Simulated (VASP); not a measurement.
# In15H2O24 (a cell with a defect) in VASP: electric field gradients with PBE

Aim: the electric field gradients of In15H2O24 (a cell with a defect) with PBE.

Everything below comes from runs of VASP 6.6.1. Logs are shortened: lines on timing, memory, paths and dates and some standing lists are left out, and cuts for length are marked.

**1. The cell of the first run**

The cell holds a defect, 41 atoms: a = 8.910 Å, b = 8.910 Å, c = 8.910 Å, α = 109.47°, β = 109.47°, γ = 109.47°.

**2. Electric field gradients, PBE, collinear spin**

INCAR

```
SYSTEM = In15H2O24
  ALGO = Normal
  EDIFF = 1E-8
  ENCUT = 520
  GGA = PE
  GGA_COMPAT = .False.
  ISIF = 2
  ISMEAR = -1
  ISPIN = 2
  LASPH = .True.
  LCHARG = .False.
  LEFG = .True.
  LORBIT = 11
  LREAL = .False.
  LWAVE = .False.
  MAGMOM = 0 0 0 0 0 0 0 0 0 0.01 0 0 0 0 0 0 0 0.04 0.1 0.36 0.06 0.2 0.03 0.02 0.09 0.05 0.07 0.02 0.01 0.03 0.02 0.13 0.11 0.03 0.09 0.06 0.02 0.25 0.33 0 0
  NBANDS = 200
  NELECT = 340.0
  NELM = 200
  NUPDOWN = 2.0
  PREC = Accurate
  SIGMA = 0.01
```

KPOINTS

```
Automatic mesh
0
Gamma
  1 1 1
  0.25 0.25 0.25
```

POSCAR

```
In15H2O24
1.0
   -5.1442825144      5.1442825144      5.1442825144
    5.1442825144     -5.1442825144      5.1442825144
    5.1442825144      5.1442825144     -5.1442825144
In O H
15 24 2
Direct
    0.2830793435      0.5305444329      0.7483754162
    0.7080802439      0.4597542093      0.2355752747
    0.0024623799      0.5014203653     -0.0015343842
   -0.0015316699     -0.0026978603      0.4990420634
    0.7519149103      0.2751081435      0.5287720677
    0.2379791992      0.7154715078      0.4628114415
    0.7895950948      0.0371697561      0.7548540626
    0.2198106494      0.9687217796      0.2513167658
    0.5288202848      0.7419324250      0.2768625205
    0.7510690832      0.7821946271      0.0307157176
    0.5022300642      0.0000679540     -0.0017788900
    0.2515069747      0.2173363432      0.9645695169
    0.4671993119      0.2549427045      0.7131968506
    0.9669300666      0.2485828524      0.2161355253
    0.0388802745      0.7540804626      0.7898122501
    0.5299562730      0.7751674330      0.5503731872
    0.7769291074      0.5422349280      0.5304856076
    0.5052498541      0.2284362700      0.9536166284
    0.7739433874      0.7277465668      0.2612207288
    0.2112475152      0.4638228465      0.4680059587
    0.2763659394      0.0106000066      0.0460725469
    0.4607568801      0.4669629091      0.2126944168
    0.9592227396      0.7295184735      0.9926102081
    0.7353220529      0.2279106648      0.2692315793
    0.9576405743      0.5060273313      0.2295782647
    0.2336441493      0.9634082504      0.5061873495
    0.0469810193      0.2758661598      0.0101072071
    0.0334735937      0.4915005073      0.7601854944
    0.7307184729      0.9917242401      0.9555699812
    0.2720325527      0.7340300871      0.2296666106
    0.9909865278      0.9538057627      0.7294076398
    0.7314166516      0.2635543915      0.7718800091
    0.2627519616      0.7735550987      0.7292502815
    0.2229593298      0.2670340831      0.7307541562
    0.4918768323      0.7646247881      0.0339114381
    0.0083463888      0.0430469941      0.2715756143
    0.7577741445      0.0245490468      0.4905667980
    0.5402869093      0.5367598880      0.7760474866
    0.4749668633      0.2146985623      0.4603891921
    0.5207553658      0.6747966791      0.5765992815
    0.6654427029      0.5373713286      0.5299571348
```

Potentials or basis: VASP PAW PBE potentials, release 64 (In_d, O, H).

Started as:

```bash
$ cat potpaw_PBE.64/In_d/POTCAR potpaw_PBE.64/O/POTCAR potpaw_PBE.64/H/POTCAR > POTCAR
$ mpirun -np 1 vasp_std > vasp.out
```

OUTCAR:

```text
SYSTEM = In15H2O24
   EDIFF = 1E-8
   ENCUT = 520
   GGA = PE
   ISIF = 2
   ISMEAR = -1
   ISPIN = 2
   LASPH = .True.
   LORBIT = 11
   LREAL = .False.
   NELECT = 340.0
   NELM = 200
   NUPDOWN = 2.0
   PREC = Accurate

 ion  position               nearest neighbor table
   1  0.283  0.531  0.748-  34 2.16  20 2.17  28 2.18  38 2.20  35 2.24  33 2.29  13 3.37  11 3.42
                            10 3.43  15 3.43   6 3.45   3 3.87   9 3.87  12 3.87   5 3.88   4 3.89
   2  0.708  0.460  0.236-  25 2.14  22 2.17  19 2.17  18 2.21  24 2.26  17 2.27  12 3.34  11 3.35
                             9 3.39  14 3.44   5 3.51  13 3.83  10 3.87   6 3.87   3 3.88   4 3.92
   3  0.002  0.501  0.998-  30 2.20  27 2.20  23 2.20  28 2.21  32 2.21  25 2.21  15 3.37   6 3.38
                             7 3.39   8 3.41   5 3.42  14 3.43   9 3.84   1 3.87  10 3.88   2 3.88
   4  0.998  0.997  0.499-  34 2.18  26 2.20  19 2.20  37 2.22  36 2.22  31 2.23   7 3.39  12 3.40
                            10 3.42   8 3.42  13 3.42   9 3.43   6 3.80   5 3.82   1 3.89  14 3.89
   5  0.752  0.275  0.529-  24 2.15  39 2.15  37 2.16  28 2.22  32 2.27  17 2.31   7 3.40   3 3.42
                            13 3.44   2 3.51  15 3.51   4 3.82  14 3.86  11 3.86   1 3.88   8 3.89
   6  0.238  0.715  0.463-  26 2.13  33 2.17  20 2.19  25 2.21  30 2.25  16 2.26   3 3.38   8 3.40
                            14 3.41   1 3.45   9 3.50   4 3.80  15 3.87   2 3.87  11 3.90  13 3.94
   7  0.790  0.037  0.755-  29 2.15  31 2.21  16 2.21  32 2.21  37 2.24  27 2.24   3 3.39  14 3.39
                            12 3.39   4 3.39   5 3.40   9 3.51  11 3.87  10 3.88  15 3.90  13 3.95
   8  0.220  0.969  0.251-  39 2.14  21 2.16  36 2.24  26 2.25  30 2.25  23 2.26  15 3.38  13 3.39
                             6 3.40   3 3.41   4 3.42  10 3.43   5 3.89  14 3.90  11 3.90   9 3.91
   9  0.529  0.742  0.277-  22 2.13  30 2.16  35 2.17  37 2.22  19 2.28  16 2.35   2 3.39   4 3.43
[... 22 lines left out ...]
  25  0.958  0.506  0.230-   2 2.14   6 2.21   3 2.21  14 2.29
  26  0.234  0.963  0.506-   6 2.13   4 2.20   8 2.25  13 2.26
  27  0.047  0.276  0.010-  12 2.18   3 2.20  14 2.23   7 2.24
  28  0.033  0.492  0.760-   1 2.18   3 2.21   5 2.22  15 2.25
  29  0.731  0.992  0.956-   7 2.15  11 2.21  10 2.22  14 2.25
  30  0.272  0.734  0.230-   9 2.16   3 2.20   6 2.25   8 2.25
  31  0.991  0.954  0.729-  15 2.15   7 2.21   4 2.23  12 2.27
  32  0.731  0.264  0.772-  13 2.20   3 2.21   7 2.21   5 2.27
  33  0.263  0.774  0.729-   6 2.17  15 2.20  11 2.21   1 2.29
  34  0.223  0.267  0.731-   1 2.16   4 2.18  12 2.22  13 2.27
  35  0.492  0.765  0.034-   9 2.17  11 2.20   1 2.24  10 2.27
  36  0.008  0.043  0.272-  14 2.16   4 2.22   8 2.24  10 2.26
  37  0.758  0.025  0.491-   5 2.16   4 2.22   9 2.22   7 2.24
  38  0.540  0.537  0.776-  10 2.14  13 2.18   1 2.20
  39  0.475  0.215  0.460-   8 2.14   5 2.15  13 2.19
  40  0.521  0.675  0.577-  16 0.98
  41  0.665  0.537  0.530-  17 0.98

  LATTYP: Found a body centered cubic cell.
 ALAT       =    10.2885650288

  Lattice vectors:

 A1 = (  -5.1442825144,   5.1442825144,   5.1442825144)
 A2 = (   5.1442825144,  -5.1442825144,   5.1442825144)
 A3 = (   5.1442825144,   5.1442825144,  -5.1442825144)

Analysis of symmetry for initial positions (statically):
=====================================================================
 Subroutine PRICEL returns:
 Original cell was already a primitive cell.

 Routine SETGRP: Setting up the symmetry group for a
 body centered cubic supercell.

 Subroutine GETGRP returns: Found  1 space group operations
 (whereof  1 operations were pure point group operations)
 out of a pool of 48 trial point group operations.

The static configuration has the point symmetry C_1 .

Analysis of symmetry for dynamics (positions and initial velocities):
=====================================================================
 Subroutine PRICEL returns:
 Original cell was already a primitive cell.

 Routine SETGRP: Setting up the symmetry group for a
 body centered cubic supercell.

 Subroutine GETGRP returns: Found  1 space group operations
 (whereof  1 operations were pure point group operations)
 out of a pool of 48 trial point group operations.

The dynamic configuration has the point symmetry C_1 .

Analysis of structural, dynamic, and magnetic symmetry:
=====================================================================
 Subroutine PRICEL returns:
 Original cell was already a primitive cell.

[... 208 lines left out ...]

 E-fermi :   4.5201     XC(G=0): -10.5345

 val. band max:        4.5026155085   @ k =   0.2500   0.2500   0.2500
 cond. band min:       4.5376194251   @ k =   0.2500   0.2500   0.2500
 fundamental gap:      0.0350039166
 Fermi energy:         4.5988730256

 spin component 1

 k-point     1 :       0.2500    0.2500    0.2500
  band No.  band energies     occupation
      1     -14.2124      1.00000
      2     -14.1067      1.00000
      3     -12.8501      1.00000
      4     -12.8263      1.00000
      5     -12.8054      1.00000
      6     -12.6448      1.00000
[... 174 lines left out ...]
    181      10.2841      0.00000
    182      10.3071      0.00000
 Fermi energy:         4.5200903041

 spin component 2

 k-point     1 :       0.2500    0.2500    0.2500
  band No.  band energies     occupation
      1     -14.2059      1.00000
      2     -14.1014      1.00000
      3     -12.7699      1.00000
      4     -12.7205      1.00000
      5     -12.7072      1.00000
      6     -12.5114      1.00000
[... 174 lines left out ...]
    181      10.3277      0.00000
    182      10.3569      0.00000
 [bands above 182 left out]

------------------------ aborting loop because EDIFF is reached ----------------------------------------

  FORCE on cell =-STRESS in cart. coord.  units (eV):
  Direction    XX          YY          ZZ          XY          YZ          ZX
  --------------------------------------------------------------------------------------
  -------------------------------------------------------------------------------------
  Total       -5.1853769     -6.7160536     -7.3947001     -0.1367596      0.4344410      0.1552878
  in kB      -15.2565554    -19.7601533    -21.7568854     -0.4023779      1.2782240      0.4568918
  external PRESSURE =     -18.9245314 kB  Pullay stress =       0.0000000 kB

 VOLUME and BASIS-vectors are now :
 -----------------------------------------------------------------------------
  energy-cutoff  :      520.00
  volume of cell :      544.55
      direct lattice vectors                 reciprocal lattice vectors
    -5.144282514  5.144282514  5.144282514     0.000000000  0.097195284  0.097195284
     5.144282514 -5.144282514  5.144282514     0.097195284  0.000000000  0.097195284
     5.144282514  5.144282514 -5.144282514     0.097195284  0.097195284  0.000000000

 POSITION                                       TOTAL-FORCE (eV/Angst)
 -----------------------------------------------------------------------------------
      5.12288      2.57682      0.33566         0.023461      0.004215      0.000719
     -0.06559      2.48933      4.79580        -0.016711      0.040955      0.001214
      7.70317      2.56961     -2.54427        -0.004413      0.008025     -0.036355
      2.56121      2.57321      7.69959        -0.005953     -0.007134     -0.011237
      0.26732      5.17298      2.56314         0.017903     -0.002290      0.002496
      4.83719     -0.07552      2.52399        -0.016281     -0.005695      0.012266
[... 33 lines left out ...]
      3.75862      2.17376      3.18407        -0.016922      0.029795     -0.053314
      2.06741      3.38508      3.46137         0.044532     -0.049995     -0.057921
 -----------------------------------------------------------------------------------
    total drift:                               -0.001196     -0.000580      0.001343

  FREE ENERGIE OF THE ION-ELECTRON SYSTEM (eV)
  ---------------------------------------------------
  free  energy   TOTEN  =      -228.9413626097 eV

  energy  without entropy=     -228.9328844518  energy(sigma->0) =     -228.93712353

 Electric field gradients (V/A^2)
---------------------------------------------------------------------
 ion       V_xx      V_yy      V_zz      V_xy      V_xz      V_yz
---------------------------------------------------------------------
   1      -5.165    -5.993    11.159    34.402    10.186    -9.009
   2      -8.329     9.925    -1.596    69.497    -0.946   -33.971
   3      -1.642    -1.212     2.854   -36.869   -40.676    39.393
   4      -4.967     6.417    -1.450   -39.799    29.920   -51.582
   5      10.641   -16.233     5.592    -9.734    15.942    20.035
   6      -4.089    -7.093    11.182    -1.186   -29.258    69.274
[... 33 lines left out ...]
  40     -12.449     3.364     9.085   -13.005    13.796   -24.642
  41      -0.138    -0.918     1.056   -19.232   -20.514    20.383
---------------------------------------------------------------------

 Electric field gradients after diagonalization (V/A^2)
 (convention: |V_zz| > |V_xx| > |V_yy|)
----------------------------------------------------------------------
 ion       V_xx      V_yy      V_zz     asymmetry (V_yy - V_xx)/ V_zz
----------------------------------------------------------------------
   1      28.881    14.480   -43.361       0.332
   2     -76.039    -3.618    79.656       0.909
   3     -40.160   -37.905    78.065       0.029
   4     -50.432   -31.937    82.368       0.225
   5      25.392     9.000   -34.392       0.477
   6     -73.009    -5.383    78.392       0.863
[... 33 lines left out ...]
  40     -19.764   -18.370    38.134       0.037
  41     -20.394   -19.723    40.117       0.017
----------------------------------------------------------------------

           NMR quadrupolar parameters

 Cq : quadrupolar parameter    Cq=e*Q*V_zz/h
 eta: asymmetry parameters     (V_yy - V_xx)/ V_zz
 Q  : nuclear electric quadrupole moment in mb (millibarn)
----------------------------------------------------------------------
 ion       Cq(MHz)       eta       Q (mb)
----------------------------------------------------------------------
   1      -0.105       0.332       1.000
   2       0.193       0.909       1.000
   3       0.189       0.029       1.000
   4       0.199       0.225       1.000
   5      -0.083       0.477       1.000
   6       0.190       0.863       1.000
[... 33 lines left out ...]
  40       0.092       0.037       1.000
  41       0.097       0.017       1.000
----------------------------------------------------------------------

 total charge

# of ion       s       p       d       tot
------------------------------------------
    1        0.631   0.614  10.041  11.286
    2        0.635   0.617  10.038  11.290
    3        0.631   0.607  10.042  11.280
    4        0.631   0.605  10.042  11.277
    5        0.630   0.610  10.038  11.278
    6        0.635   0.619  10.039  11.293
[... 33 lines left out ...]
   40        0.599   0.120   0.000   0.719
   41        0.604   0.122   0.000   0.725
--------------------------------------------------
tot         48.332  91.301 150.572 290.205

 magnetization (x)

# of ion       s       p       d       tot
------------------------------------------
    1       -0.005  -0.005   0.002  -0.009
    2       -0.005  -0.004   0.007  -0.002
    3       -0.003  -0.002   0.004  -0.001
    4       -0.002  -0.001   0.003  -0.001
    5       -0.004  -0.003   0.002  -0.005
    6       -0.007  -0.005   0.008  -0.004
[... 33 lines left out ...]
   40       -0.000  -0.000   0.000  -0.000
   41       -0.000  -0.000   0.000  -0.000
--------------------------------------------------
tot         -0.044   1.656   0.060   1.673
```

Wall time 37 min (1 thread of Intel Xeon 8259CL, shared host); peak memory 1.1 GiB.

What came out:

```yaml
Free_energy: -228.9414 eV
Largest_force: 0.089 eV/Å
Net_moment: 2.00 μB per cell
Site_moments: In -0.01, -0.00 (each value once); O +0.00, +0.03, +0.08, +0.29, +0.05, +0.16, +0.02, +0.07, +0.04, +0.06, +0.01, +0.10, +0.09, +0.21, +0.28 (each value once); H -0.00 μB
Largest_electric_field_gradient_by_atom: In -43.4, +79.7, +78.1, +82.4, -34.4, +78.4, -53.3, +63.5, +45.7, -51.8, +75.1, -56.0, -59.2, -60.4, -49.0; O +96.0, +95.7, -30.0, +30.5, +57.6, +20.5, -48.0, -26.6, +23.7, -23.4, +22.6, -22.1, -24.6, +24.0, -26.9, +41.8, +44.5, -24.4, -16.8, -18.3, -18.9, +46.4, +32.6 (each value once); H +38.1, +40.1 V/Å²
Valence_electrons_inside_the_program's_atomic_spheres: In 11.29, 11.28, 11.27 (each value once); O 5.10, 5.11, 4.99, 4.97, 4.92, 4.98, 4.95, 4.96, 4.93 (each value once); H 0.72
```

Forces in eV/Å, atoms in the order of the input:
```
In   0.023  0.004  0.001
In  -0.017  0.041  0.001
In  -0.004  0.008 -0.036
In  -0.006 -0.007 -0.011
In   0.018 -0.002  0.002
In  -0.016 -0.006  0.012
In   0.016 -0.033  0.000
In   0.007  0.008  0.011
In   0.046 -0.002  0.006
In   0.005 -0.007 -0.002
In  -0.001  0.007  0.009
In   0.013  0.004 -0.027
In  -0.029  0.014  0.023
In  -0.006 -0.028  0.027
In  -0.026 -0.018 -0.021
O    0.005 -0.015  0.031
O   -0.030  0.042  0.048
O   -0.017 -0.003 -0.002
O    0.002 -0.007  0.008
O   -0.012  0.015 -0.003
O    0.017 -0.005  0.019
O    0.031  0.012 -0.011
O   -0.003 -0.009  0.004
O    0.005  0.010 -0.006
O   -0.002 -0.002  0.009
O    0.020  0.001 -0.008
O   -0.011  0.022 -0.002
O   -0.011 -0.002  0.007
O   -0.002  0.005 -0.019
O    0.003  0.005  0.016
O   -0.013  0.002  0.013
O    0.012  0.002 -0.011
O   -0.010 -0.013 -0.003
O    0.010 -0.010  0.005
O    0.003 -0.014 -0.004
O    0.007  0.022  0.008
O   -0.026  0.003  0.006
O   -0.021 -0.004  0.014
O   -0.006 -0.022 -0.003
H   -0.017  0.030 -0.053
H    0.045 -0.050 -0.058
```

Electric field gradients, principal values (V/Å²):
| atom | least | middle | greatest (by size) |
| --- | --- | --- | --- |
| 1 In | 14.480 | 28.881 | -43.361 |
| 2 In | -3.618 | -76.039 | 79.656 |
| 3 In | -37.905 | -40.160 | 78.065 |
| 4 In | -31.937 | -50.432 | 82.368 |
| 5 In | 9.000 | 25.392 | -34.392 |
| 6 In | -5.383 | -73.009 | 78.392 |
| 7 In | 16.475 | 36.831 | -53.306 |
| 8 In | -8.736 | -54.795 | 63.531 |
| 9 In | -22.317 | -23.376 | 45.694 |
| 10 In | 5.448 | 46.338 | -51.787 |
| 11 In | -34.105 | -40.999 | 75.103 |
| 12 In | 3.265 | 52.774 | -56.039 |
| 13 In | 15.593 | 43.632 | -59.224 |
| 14 In | 4.054 | 56.322 | -60.376 |
| 15 In | 21.152 | 27.839 | -48.990 |
| 16 O | -26.915 | -69.107 | 96.023 |
| 17 O | -28.436 | -67.273 | 95.708 |
| 18 O | 5.874 | 24.099 | -29.973 |
| 19 O | -0.673 | -29.787 | 30.460 |
| 20 O | -7.541 | -50.041 | 57.582 |
| 21 O | -0.688 | -19.802 | 20.490 |
| 22 O | 10.440 | 37.551 | -47.991 |
| 23 O | 3.786 | 22.831 | -26.618 |
| 24 O | -0.355 | -23.389 | 23.744 |
| 25 O | 0.854 | 22.542 | -23.396 |
| 26 O | -1.605 | -20.989 | 22.593 |
| 27 O | 4.369 | 17.730 | -22.099 |
| 28 O | 7.234 | 14.854 | -22.089 |
| 29 O | 4.513 | 20.074 | -24.587 |
| 30 O | -4.071 | -19.898 | 23.969 |
| 31 O | 4.786 | 22.103 | -26.889 |
| 32 O | -4.042 | -37.804 | 41.846 |
| 33 O | -2.502 | -42.041 | 44.543 |
| 34 O | 3.372 | 21.057 | -24.429 |
| 35 O | 7.538 | 9.256 | -16.794 |
| 36 O | 4.809 | 13.475 | -18.284 |
| 37 O | 0.241 | 18.632 | -18.873 |
| 38 O | -12.740 | -33.659 | 46.399 |
| 39 O | -8.211 | -24.354 | 32.565 |
| 40 H | -18.370 | -19.764 | 38.134 |
| 41 H | -19.723 | -20.394 | 40.117 |

Caveat: the k points lie up to 0.86 Å⁻¹ apart, too coarse for converged energies, forces and pressures; the cell carries a net charge on a neutralising background, which shifts energy and pressure; the cell is charged against a uniform background, so pressure and absolute levels hang on convention; without QUAD_EFG the Cq values of the log hold for a quadrupole moment of 1 mb, not for the nuclei; spin-orbit coupling is left out, which moves the levels of the heavy elements; the total moment is fixed, so each spin has its own Fermi level and the state may be an excited one.
